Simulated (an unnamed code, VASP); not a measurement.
**SiC (Moissanite 3C): VASP beside the unnamed code**

Aim: how closely do two programs agree when they are given the same cell, functional and k mesh? The structure shown is the start of the unnamed-code relaxation below; VASP solves that cell, so the two are compared at the walk's first step.

Main program and level: unnamed code; plane waves, with VASP 6.6.1 beside it; PBE.

**1. The structure**

It takes space group Imm2 (No. 44, orthorhombic). The conventional cell has a = 3.035 Å, b = 3.095 Å, c = 4.395 Å, α = 90.00°, β = 90.00°, γ = 90.00°. C has 4 Si at 1.88 to 1.90 Å nearest. Si has 4 C at 1.88 to 1.90 Å nearest. Farther neighbours are not listed.

**2. The unnamed code: relaxation, PBE**

The unnamed code runs on its PAW soft_1 files.

The two programs are compared at the cell with which this relaxation starts, whose forces are those of its first step.

Input file input.yaml:

```yaml
crystal:
  lattice:
    - [-0.0212631089, 2.167322357, 2.1974683605]
    - [2.167322357, -0.0212631089, 2.1974683605]
    - [2.146059248, 2.146059248, 0.0]
  atoms:
    - { symbol: C, position: [0.749547312, 0.749547312, 0.750452688] }
    - { symbol: Si, position: [0.000452688, 0.000452688, -0.000452688] }
  conventional_axes: [[0, 0, 1], [1, -1, 0], [1, 1, -1]]
kpoints:
  mp_grid: { grid: [12, 12, 12] }
hamiltonian:
  xc: pbe
  pseudopotentials: { kind: paw, paw: { folder: soft_1 } }
scf:
  occupations: { method: gaussian, width: 0.02 }
output:
  forces: true
  stress: true
  eigenvalues: true
relax:
  adjacent_minimum: "off"
  f_tol: 0.001
  max_steps: 60
  cell: { stress_tol: 0.01, fix: [a, angles] }
```

Run with:

```sh
$ dft run input.yaml --threads 4 --pin off --max-ram 10240MiB --backend cpu --events-out ev --progress --plain --runs-dir out
```

Numbers of over 12 decimals in the logs are rounded to 6 here.

Log:

```text
Engine: dft, aarch64-unknown-linux-gnu
Pseudopotentials: kind: paw
Pseudopotential: C, paw, valence charge 4, recommended cutoff 420 eV (normal), soft_1/C.paw
Pseudopotential: Si, paw, valence charge 4, recommended cutoff 420 eV (normal), soft_1/Si.paw
Functional definition: PBE
  parameter kappa = 0.804
  parameter beta = 0.066725
  exchange = pbe_x(kappa = kappa, mu = beta*pi^2/3)
  correlation = pbe_c(beta = beta)
Crystal: 2 atoms, lattice volume = 20.642 Å³
Basis set: ecut = 420 eV, 407 PW (Γ), exchange–correlation on 48×48×48 points (8 copies of the dense FFT grid, shifted against one another)
Bands: 8, of which v1, the nominal top of the filled ones, is band 4 counted from 1 (3 counted from 0)
Symmetry: 4 space group operations
Space group: Imm2 (ITA 44), of the structure as read, at distance tolerance 2.7e-5 Å
k-points: 280 of 1728 (time reversal used)
Non-local potential: C, projectors of the file, l = 0: 2, l = 1: 2, l = 2: 1
Non-local potential: Si, projectors of the file, l = 0: 2, l = 1: 2, l = 2: 1
PAW form: soft (Blöchl's): semilocal exchange-correlation on the pseudo side does not see the compensation charge
PAW one-centre angular grid: C, 110 points (default); XC on 64 Gauss nodes
PAW one-centre angular grid: Si, 110 points (default); XC on 64 Gauss nodes
Initial density: superposition of atomic densities (chi_scale 0.1, normalization cell, long waves kept (reshape's long-wave potential 0.00 eV rms))
Initial wavefunctions: pseudopotential atomic-orbital guess
Functional: x = pbe(κ = 0.804, μ = 0.219515), c = pbe(β = 0.066725)
SCF iter   1: F=—  HF=-888.655139 eV  |F-HF|=—  |Δ(HF+E_count)|=         —  Δρ=1.39e-1  dr2=4.86e0  ethr=3.10e-3  ⟨swp⟩=6.1  Hψ=19200  notcnv=0
preconditioner: auto → none  [insulator: Δε(μ)=3.162 eV  Ē_g=14.761 eV  σ=0.020 eV  W_gap=1.00  n_scr=0 (ndim 8)  ℏωp=23.1 eV  f_vac=0.000  D(μ)=0.00/eV (n_scr^D=0)  ε∞_Penn≈3.5]
SCF iter   2: F=—  HF=-887.228964 eV  |F-HF|=—  |Δ(HF+E_count)|=    1.43e0  Δρ=4.97e-2  dr2=3.18e-1  ethr=3.10e-3  ⟨swp⟩=3.0  Hψ=7746  notcnv=0
SCF iter   3: F=—  HF=-887.152167 eV  |F-HF|=—  |Δ(HF+E_count)|=   7.68e-2  Δρ=1.98e-2  dr2=4.19e-2  ethr=3.10e-3  ⟨swp⟩=2.4  Hψ=4646  notcnv=0
SCF iter   4: F=—  HF=-887.150011 eV  |F-HF|=—  |Δ(HF+E_count)|=   2.16e-3  Δρ=1.42e-3  dr2=2.80e-4  ethr=5.24e-4  ⟨swp⟩=2.0  Hψ=3360  notcnv=0
SCF iter   5: F=—  HF=-887.150132 eV  |F-HF|=—  |Δ(HF+E_count)|=   1.21e-4  Δρ=2.26e-4  dr2=3.54e-6  ethr=3.50e-6  ⟨swp⟩=2.4  Hψ=3384  notcnv=0
SCF iter   6: F=—  HF=-887.150146 eV  |F-HF|=—  |Δ(HF+E_count)|=   1.39e-5  Δρ=5.45e-5  dr2=3.38e-7  ethr=4.42e-8  ⟨swp⟩=2.0  Hψ=3360  notcnv=0
SCF iter   7: F=-887.150145 eV  HF=-887.150145 eV  |F-HF|=3.52e-9  |Δ(HF+E_count)|=   1.01e-7  Δρ=1.02e-5  dr2=1.06e-8  ethr=1.25e-9  ⟨swp⟩=5.4  Hψ=11193  notcnv=0
SCF 1 converged in 7 iterations: F = -887.150145 eV  dr2 = 1.06e-8
  greatest PAW one-centre occupation: 0.647 electrons in one spin orbital (limit 2), on the C atom at site 0 (counted from 0), in its partial waves of l = 0
relax step   1: F+E_penalty+E_count = -887.15014550 eV  Δ(F+E_penalty+E_count) = +0.000e0 eV  max|allowed force component| = 8.918e-2 eV/Å  Δτ_max = 0.0000 Å  P = +3.862 GPa  Ω = 20.642 Å³  fix = [a, alpha, beta, gamma]  reactions: a +10.317 GPa  (7 SCF iters, dr2 threshold 1.00e-7 eV, accepted)
[...]
relax step   2: F+E_penalty+E_count = -887.15048652 eV  Δ(F+E_penalty+E_count) = -3.410e-4 eV  max|allowed force component| = 6.263e-2 eV/Å  Δτ_max = 0.0005 Å  P = +3.409 GPa  Ω = 20.681 Å³  energy of the carried Pulay correction = -3.495e-5 eV  fix = [a, alpha, beta, gamma]  reactions: a +9.852 GPa  (4 SCF iters, dr2 threshold 2.00e-7 eV, accepted)
[...]
relax step   3: F+E_penalty+E_count = -887.15057571 eV  Δ(F+E_penalty+E_count) = -8.918e-5 eV  max|allowed force component| = 1.463e-2 eV/Å  Δτ_max = 0.0013 Å  P = +3.108 GPa  Ω = 20.708 Å³  energy of the carried Pulay correction = -5.823e-5 eV  fix = [a, alpha, beta, gamma]  reactions: a +9.543 GPa  (4 SCF iters, dr2 threshold 2.00e-7 eV, accepted)
[...]
relax step   4: F+E_penalty+E_count = -887.15058869 eV  Δ(F+E_penalty+E_count) = -1.298e-5 eV  max|allowed force component| = 9.363e-5 eV/Å  Δτ_max = 0.0004 Å  P = +3.172 GPa  Ω = 20.701 Å³  energy of the carried Pulay correction = -5.260e-5 eV  fix = [a, alpha, beta, gamma]  reactions: a +9.516 GPa  (3 SCF iters, dr2 threshold 4.92e-8 eV, accepted)
[...]
relax step   5: F+E_penalty+E_count = -887.15063824 eV  Δ(F+E_penalty+E_count) = -4.955e-5 eV  max|allowed force component| = 1.421e-4 eV/Å  Δτ_max = 0.0000 Å  P = +3.177 GPa  Ω = 20.701 Å³  fix = [a, alpha, beta, gamma]  reactions: a +9.518 GPa  stress off target by 8.89e-3 GPa on what of the cell is left free  SCF on the basis re-selected at this cell (its energy is not comparable with the rows above)  (5 SCF iters)
basis re-selected at this cell: Δ(F+E_penalty+E_count) = -4.955e-5 eV, ΔP = +0.005 GPa vs the last step (what re-selecting the basis moved, of the pressure what is left beyond the Pulay correction that the steps carried, after the strain that the cell walked since its last selection, with what the two solves' SCF thresholds leave and, on support functions, any second-order correction that the steps lacked; it is no m [...]
SCF converged after 5 iterations
Free energy (F): -887.150638 eV
Harris-Foulkes:  -887.150638 eV  (|F-HF|=0.00e0)
Internal energy: -887.150638 eV  (E = F + TS)
E sigma→0 (E₀):  -887.150638 eV
Fermi energy:    10.201838 eV
--- Per-component energies (eV) ---
  E_band       = 28.662707
  E_kinetic    = 133.328028
  E_local      = -95.415992  (includes V_loc(G=0)·N_el)
  E_nonlocal   = 45.154730
  E_hartree    = 31.826167
  E_xc         = -105.655387
  E_vxc        = -108.678126  (∫ρ·V_xc dr)
  E_paw        = -611.635420  (= ΣΔE_a)
  E_vpaw       = -9.378317  (= ΣTr[D̂ρ^β])
  E_aug_tail   = 0.000053  (compensation charges beyond the density's cutoff)
  E_ewald      = -284.752817
  E_smearing   = -0.000000  (= −TS)
  E_closure    = 0.000000  (closes the sum)
  Σ components = -887.150638   (vs F -887.150638, Δ=0.00e0)
--- Forces (eV/Å), atoms counted from 1 ---
  atom   1  C      0.00000000     0.00000000     0.00014203
  atom   2  Si    -0.00000000    -0.00000000    -0.00014222
  max |Σ_I F_I| component: 1.86e-7 eV/Å
--- Stress (GPa, compression-positive) ---
        4.760895       4.757581      -0.000000
        4.757581       4.760895      -0.000000
       -0.000000      -0.000000       0.008894
  P = ⅓ Tr σ = 3.1769 GPa (31.769 kbar)
--- Band table (eV; the first three rows and the last of 280) ---
  k-point 0: bands = ["-5.9282", "9.3928", "9.4220", "9.6189", "15.5992", "16.5607", "16.8877", "16.9750"]
  k-point 1: bands = ["-5.7904", "8.8134", "9.3315", "9.3768", "15.7723", "16.7500", "17.0472", "17.1655"]
  k-point 2: bands = ["-5.3812", "7.1938", "9.1000", "9.1087", "15.6664", "17.1442", "17.3110", "17.9931"]
  k-point 279: bands = ["-1.0042", "1.5312", "6.2448", "6.5875", "10.9273", "14.0273", "23.5154", "23.5488"]
--- Relaxed structure (4 steps of the walk, 4 accepted, 1 SCFs on fresh bases) ---
  F+E_penalty+E_count = -887.15063824 eV   max|allowed force component| = 1.421e-4 eV/Å   (the final SCF, on the basis selected at the relaxed cell)
  cell:  # Å, volume = 20.7012 Å³
    - [-0.020621, 2.166680, 2.205035]
    - [2.166680, -0.020621, 2.205035]
    - [2.146059248, 2.146059248, -4.883050906057019e-11]
  atoms:
    - { symbol: C, position: [0.749069, 0.749069, 0.750931] }
    - { symbol: Si, position: [0.000931143, 0.000931143, -0.000931143] }
```

Wall time 6.7 s (4 threads of Arm Neoverse V2, shared host); peak memory 0.37 GiB.

**3. VASP: single point, PBE, start cell, pair 1**

The same cell, functional, mesh and smearing now go to VASP, with its own data sets.

Lines of VASP's logs that name or quote its potential files are left out.

Input file INCAR:

```
SYSTEM = SiC
PREC = Accurate
ENCUT = 520
EDIFF = 1E-06
NELM = 120
ISMEAR = 0
SIGMA = 0.02
LREAL = .FALSE.
ALGO = Normal
GGA = PE
NBANDS = 10
LORBIT = 11
LWAVE = .FALSE.
LCHARG = .FALSE.
ISIF = 2
LASPH = .TRUE.
GGA_COMPAT = .FALSE.
EFERMI = MIDGAP
KPAR = 2
```

Input file POSCAR:

```
SiC
1.0
   -0.0212630000      2.1673220000      2.1974680000
    2.1673220000     -0.0212630000      2.1974680000
    2.1460590000      2.1460590000      0.0000000000
C Si
1 1
Direct
    0.7495474337      0.7495474337      0.7504527993
    0.0004527939      0.0004527939      0.9995472061
```

Input file KPOINTS:

```
Automatic mesh
0
Gamma
12 12 12
0 0 0
```

Potentials, in the order of the species: C and Si (PBE family, release 64).

Run with:

```sh
$ mpirun -np 2 vasp_std
```

Log:

```text
[banner, memory and clock lines left out]
running    2 mpi-ranks, on    1 nodes
 distrk:  each k-point on    1 cores,    2 groups
 distr:  one band on    1 cores,    1 groups

 POSCAR found type information on POSCAR C Si
 POSCAR found :  2 types and       2 ions
 LDA part: xc-table for (Slater+PW92), standard interpolation
 POSCAR, INCAR and KPOINTS ok, starting setup
 FFT: planning ... GRIDC
 FFT: planning ... GRID_SOFT
 FFT: planning ... GRID
 WAVECAR not read
 entering main loop
       N       E                     dE             d eps       ncg     rms          rms(c)
DAV:   1     0.318744071408E+01    0.31874E+01   -0.39925E+03  5866   0.670E+02
DAV:   2    -0.163076521025E+02   -0.19495E+02   -0.18406E+02  7314   0.110E+02
DAV:   3    -0.169089495283E+02   -0.60130E+00   -0.60028E+00  6626   0.169E+01
DAV:   4    -0.169113975664E+02   -0.24480E-02   -0.24478E-02  6470   0.134E+00
DAV:   5    -0.169114090819E+02   -0.11516E-04   -0.11515E-04  6534   0.842E-02    0.884E+00
DAV:   6    -0.151069157893E+02    0.18045E+01   -0.67602E+00  5854   0.126E+01    0.391E+00
DAV:   7    -0.150555995547E+02    0.51316E-01   -0.37748E-01  6728   0.380E+00    0.179E+00
DAV:   8    -0.150478972018E+02    0.77024E-02   -0.20717E-02  5806   0.103E+00    0.164E-01
DAV:   9    -0.150480377343E+02   -0.14053E-03   -0.14756E-03  7440   0.237E-01    0.112E-01
DAV:  10    -0.150481435130E+02   -0.10578E-03   -0.20928E-04  6180   0.972E-02    0.249E-02
DAV:  11    -0.150481461797E+02   -0.26667E-05   -0.36661E-05  6488   0.344E-02    0.614E-03
DAV:  12    -0.150481464684E+02   -0.28867E-06   -0.13953E-06  3354   0.827E-03
   1 F= -.15048146E+02 E0= -.15048146E+02  d E =0.000000E+00
```

OUTCAR, selected parts (step 3):

```text
ion  position               nearest neighbor table
   1  0.750  0.750  0.750-   2 1.88   2 1.88   2 1.90   2 1.90
   2  0.000  0.000  1.000-   1 1.88   1 1.88   1 1.90   1 1.90

  LATTYP: Found a body centered orthorhombic cell.
 ALAT       =     3.0349857435
 B/A-ratio  =     1.0198158578
 C/A-ratio  =     1.4480911515

 Subroutine GETGRP returns: Found  4 space group operations
 (whereof  4 operations were pure point group operations)

The static configuration has the point symmetry C_2v.

 Found    280 irreducible k-points:

   k-points           NKPTS =    280   k-points in BZ     NKDIM =    280   number of bands    NBANDS=     10

   dimension x,y,z NGX =    24 NGY =   24 NGZ =   24
   dimension x,y,z NGXF=    48 NGYF=   48 NGZF=   48

   ENCUT  =  520.0 eV  38.22 Ry    6.18 a.u.   5.74  5.74  5.64*2*pi/ulx,y,z

   NELECT =       8.0000    total number of electrons

 k-points in reciprocal lattice and weights: Automatic mesh
   0.00000000  0.00000000  0.00000000       0.001
   0.08333333  0.00000000  0.00000000       0.002
   0.16666667  0.00000000  0.00000000       0.002
   0.25000000  0.00000000  0.00000000       0.002
   0.33333333  0.00000000  0.00000000       0.002
   0.41666667  0.00000000  0.00000000       0.002
   0.50000000  0.00000000  0.00000000       0.001
   0.08333333  0.08333333  0.00000000       0.001
   0.16666667  0.08333333  0.00000000       0.002
[...]
0.25000000  0.25000000  0.50000000       0.001
  -0.25000000  0.25000000  0.50000000       0.001

 average (electrostatic) potential at core
       1 -44.7486       2 -80.3410

 E-fermi :   8.8482

 k-point     1 :       0.0000    0.0000    0.0000
  band No.  band energies     occupation
      1      -7.2886      2.00000
      2       8.0673      2.00000
      3       8.0884      2.00000
      4       8.2484      2.00000
      5      14.3103      0.00000
      6      15.2272      0.00000
      7      15.5707      0.00000
      8      15.6717      0.00000
      9      22.4330      0.00000
    ...

 k-point     2 :       0.0833    0.0000    0.0000
  band No.  band energies     occupation
      1      -7.1546      2.00000
      2       7.3386      2.00000
      3       7.9817      2.00000
      4       8.1597      2.00000
      5      14.6447      0.00000
      6      15.3857      0.00000
      7      15.6805      0.00000
      8      15.8414      0.00000
      9      21.7146      0.00000
    ...

 k-point     3 :       0.1667    0.0000    0.0000
  band No.  band energies     occupation
      1      -6.7566      2.00000
      2       5.6799      2.00000
      3       7.7496      2.00000
      4       7.9389      2.00000
      5      14.5732      0.00000
      6      15.8927      0.00000
      7      16.1786      0.00000
      8      16.4051      0.00000
      9      20.9663      0.00000
    ...

  Total        0.6508322      0.6508322      0.1687331      0.6740718      0.0000000      0.0000000
  in kB       50.5151898     50.5151898     13.0964421     52.3189606      0.0000000      0.0000000
  external PRESSURE =      38.0422739 kB  Pullay stress =       0.0000000 kB

  energy-cutoff  :      520.00
  volume of cell :       20.64
      direct lattice vectors                 reciprocal lattice vectors
    -0.021263000  2.167322000  2.197468000    -0.228458113  0.228458113  0.227534599
     2.167322000 -0.021263000  2.197468000     0.228458113 -0.228458113  0.227534599
     2.146059000  2.146059000  0.000000000     0.232985207  0.232985207 -0.227534599

 POSITION                                       TOTAL-FORCE (eV/Angst)
 -----------------------------------------------------------------------------------
      3.21909      3.21909      3.29421         0.000000      0.000000     -0.088772
      2.14606      2.14606      0.00199        -0.000000     -0.000000      0.088772
 -----------------------------------------------------------------------------------
    total drift:                               -0.000161     -0.000161     -0.000001

  FREE ENERGIE OF THE ION-ELECTRON SYSTEM (eV)
  ---------------------------------------------------
  free  energy   TOTEN  =       -15.0481464684 eV

  energy  without entropy=      -15.0481464684  energy(sigma->0) =      -15.04814647

 total charge
# of ion       s       p       d       tot
------------------------------------------
    1        0.838   1.711   0.000   2.549
    2        0.708   0.974   0.000   1.682
--------------------------------------------------
tot          1.546   2.685   0.000   4.230

[... 3 further parts left out ...]
```

The run ends at a pressure of 3.80 GPa, with forces up to 0.089 eV/Å.

**4. Differences**

Known differences besides the potentials themselves: the cutoff is 420 eV in the unnamed code and 520 eV in VASP. Total energies have different zeros and are not compared.

Forces (eV/Å; atoms numbered as in POSCAR):

```
atom       unnamed x, y, z          VASP x, y, z
  C1  0.000, 0.000, -0.089  0.000, 0.000, -0.089
 Si2   0.000, 0.000, 0.089   0.000, 0.000, 0.089
```

The forces differ by 0.2 meV/Å r.m.s., which is 0.5 % of the r.m.s. force of 0.051 eV/Å (both taken over all components).

**5. The unnamed code: relaxation, PBE**

The two programs are compared at the cell with which this relaxation starts, whose forces are those of its first step. The cell compared in this pair holds 20.49 Å³, against 20.64 Å³ for the pair before.

The structure compared here is the start of the unnamed-code relaxation; VASP solves that cell, so the two are compared at the walk's first step.

input.yaml, the sections that differ from step 2:

```yaml
crystal:
  lattice:
    - [-0.0315703762, 2.1557310605, 2.2050347919]
    - [2.1557310605, -0.0315703762, 2.2050347919]
    - [2.1241606842, 2.1241606842, 0.0]
  atoms:
    - { symbol: C, position: [0.7490688568, 0.7490688568, 0.7509311432] }
    - { symbol: Si, position: [0.0009311432, 0.0009311432, -0.0009311432] }
  conventional_axes: [[0, 0, 1], [1, -1, 0], [1, 1, -1]]
# kpoints, hamiltonian, scf, output, relax: as in step 2
```

Run with:

```sh
$ dft run input.yaml --threads 4 --pin off --max-ram 10240MiB --backend cpu --events-out ev --progress --plain --runs-dir out
```

Log:

```text
[...]
Crystal: 2 atoms, lattice volume = 20.490 Å³
Basis set: ecut = 420 eV, 403 PW (Γ), exchange–correlation on 48×48×48 points (8 copies of the dense FFT grid, shifted against one another)
Bands: 8, of which v1, the nominal top of the filled ones, is band 4 counted from 1 (3 counted from 0)
Symmetry: 4 space group operations
[...]
k-points: 280 of 1728 (time reversal used)
[...]
--- Band table (eV; the first three rows and the last of 280) ---
[...]
--- Relaxed structure (4 steps of the walk, 4 accepted, 1 SCFs on fresh bases) ---
[...]
cell:  # Å, volume = 20.5472 Å³
    - [-0.030926, 2.155087, 2.212497]
    - [2.155087, -0.030926, 2.212497]
    - [2.1241606842, 2.1241606842, -4.816610220380695e-11]
  atoms:
    - { symbol: C, position: [0.748565, 0.748565, 0.751435] }
    - { symbol: Si, position: [0.00143512, 0.00143512, -0.00143512] }
[key lines of the parts left out:]
SCF converged after 5 iterations
Free energy (F): -887.134707 eV
Fermi energy:    10.322042 eV
P = ⅓ Tr σ = 4.8912 GPa (48.912 kbar)
```

Run time: 6.8 s. Hardware: 4 threads of Arm Neoverse V2, shared host; peak memory 0.37 GiB.

**6. VASP: single point, PBE, start cell, pair 2**

The same cell, functional, mesh and smearing now go to VASP, with its own data sets.

INCAR is that of step 3.

Input file POSCAR:

```
SiC
1.0
   -0.0315700000      2.1557310000      2.2050350000
    2.1557310000     -0.0315700000      2.2050350000
    2.1241610000      2.1241610000      0.0000000000
C Si
1 1
Direct
    0.7490688356      0.7490688356      0.7509309290
    0.0009310510      0.0009310510      0.9990689490
```

KPOINTS is that of step 3.

Run with:

```sh
$ mpirun -np 2 vasp_std
```

Log:

```text
[... set-up lines as in an earlier step ...]
 entering main loop
       N       E                     dE             d eps       ncg     rms          rms(c)
DAV:   1     0.401410693813E+01    0.40141E+01   -0.40399E+03  5808   0.680E+02
DAV:   2    -0.163154118295E+02   -0.20330E+02   -0.19334E+02  7186   0.113E+02
DAV:   3    -0.169152335233E+02   -0.59982E+00   -0.59870E+00  6660   0.173E+01
DAV:   4    -0.169176949524E+02   -0.24614E-02   -0.24612E-02  6392   0.136E+00
[...]
DAV:  10    -0.150321561577E+02   -0.10313E-03   -0.20624E-04  6196   0.972E-02    0.255E-02
DAV:  11    -0.150321593997E+02   -0.32420E-05   -0.34875E-05  6496   0.343E-02    0.643E-03
DAV:  12    -0.150321596300E+02   -0.23028E-06   -0.13829E-06  3280   0.830E-03
   1 F= -.15032160E+02 E0= -.15032160E+02  d E =0.000000E+00
```

(Continued in part 2 of 2.)

[Lines on the potential files, build, host, timing and source positions are cut from VASP's logs without a mark.]

[Logs are printed without paths, hosts, clocks, repeated set-up lines and the standing remarks that a program may print on its own settings, such as how far it seeks lower states.]

[Hosts, paths, dates, database ids (printed as entryN), source tags and the programs' standing remarks are cut or masked in the printed files.]

[VASP runs that did not converge can be left out without a line of their own.]
